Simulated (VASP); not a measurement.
Write the native input for VASP 6.6.1 that does the following.

| Item | Value |
| --- | --- |
| Task | electrostatic potential |
| Functional | revTPSS |
| Dispersion | D3(BJ) |
| Potentials or basis | VASP PAW PBE potentials, release 54 (Tl, I) |
| Cutoff | 500 eV |
| k mesh | 6 × 6 × 6 |
| Occupations | fermi-dirac, width 0.05 eV |
| Spin | no spin polarisation |
| Further INCAR settings | ALGO = Normal; EDIFF = 1e-06 |

The structure of TlI lies in POSCAR:

```
TlI
1.0
    4.1980000000      0.0000000000      0.0000000000
    0.0000000000      4.1980000000      0.0000000000
    0.0000000000      0.0000000000      4.1980000000
Tl I
1 1
Direct
    0.0000000000      0.0000000000      0.0000000000
    0.5000000000      0.5000000000      0.5000000000
```

These files were run (other wordings do the same):

INCAR

```
PREC = Accurate
ENCUT = 500
EDIFF = 1E-6
ISMEAR = -1
SIGMA = 0.05
LREAL = False
LASPH = True
NELM = 100
ALGO = Normal
ISIF = 2
LWAVE = False
LCHARG = True
METAGGA = RTPSS
LMIXTAU = True
IVDW = 12
VDW_S6 = 1.0
VDW_S8 = 1.4023
VDW_A1 = 0.4426
VDW_A2 = 4.4723
LVHAR = True
```

KPOINTS

```
Automatic mesh
0
Gamma
  6 6 6
```

Potentials or basis: VASP PAW PBE potentials, release 54 (Tl, I).

The run is started by

```bash
$ cat potpaw_PBE.54/Tl/POTCAR potpaw_PBE.54/I/POTCAR > POTCAR
$ mpirun -np 1 vasp_std > vasp.out
```

It gave:

```yaml
Pressure: -1.9 GPa
Band_gap_on_the_k_mesh: 1.65 eV, indirect (least direct gap 2.05 eV)
Dispersion_energy_per_atom: -0.390 eV
```

Caveat: the PAW data sets were made with another functional, which shifts forces and pressure a little; spin-orbit coupling is left out, which as a rule narrows the gap of such compounds by several tenths of an eV.

Run time: 28 s on 1 thread of Intel(R) Xeon(R) 6975P-C (Granite Rapids), on a shared host, peak memory 0.2 GiB.
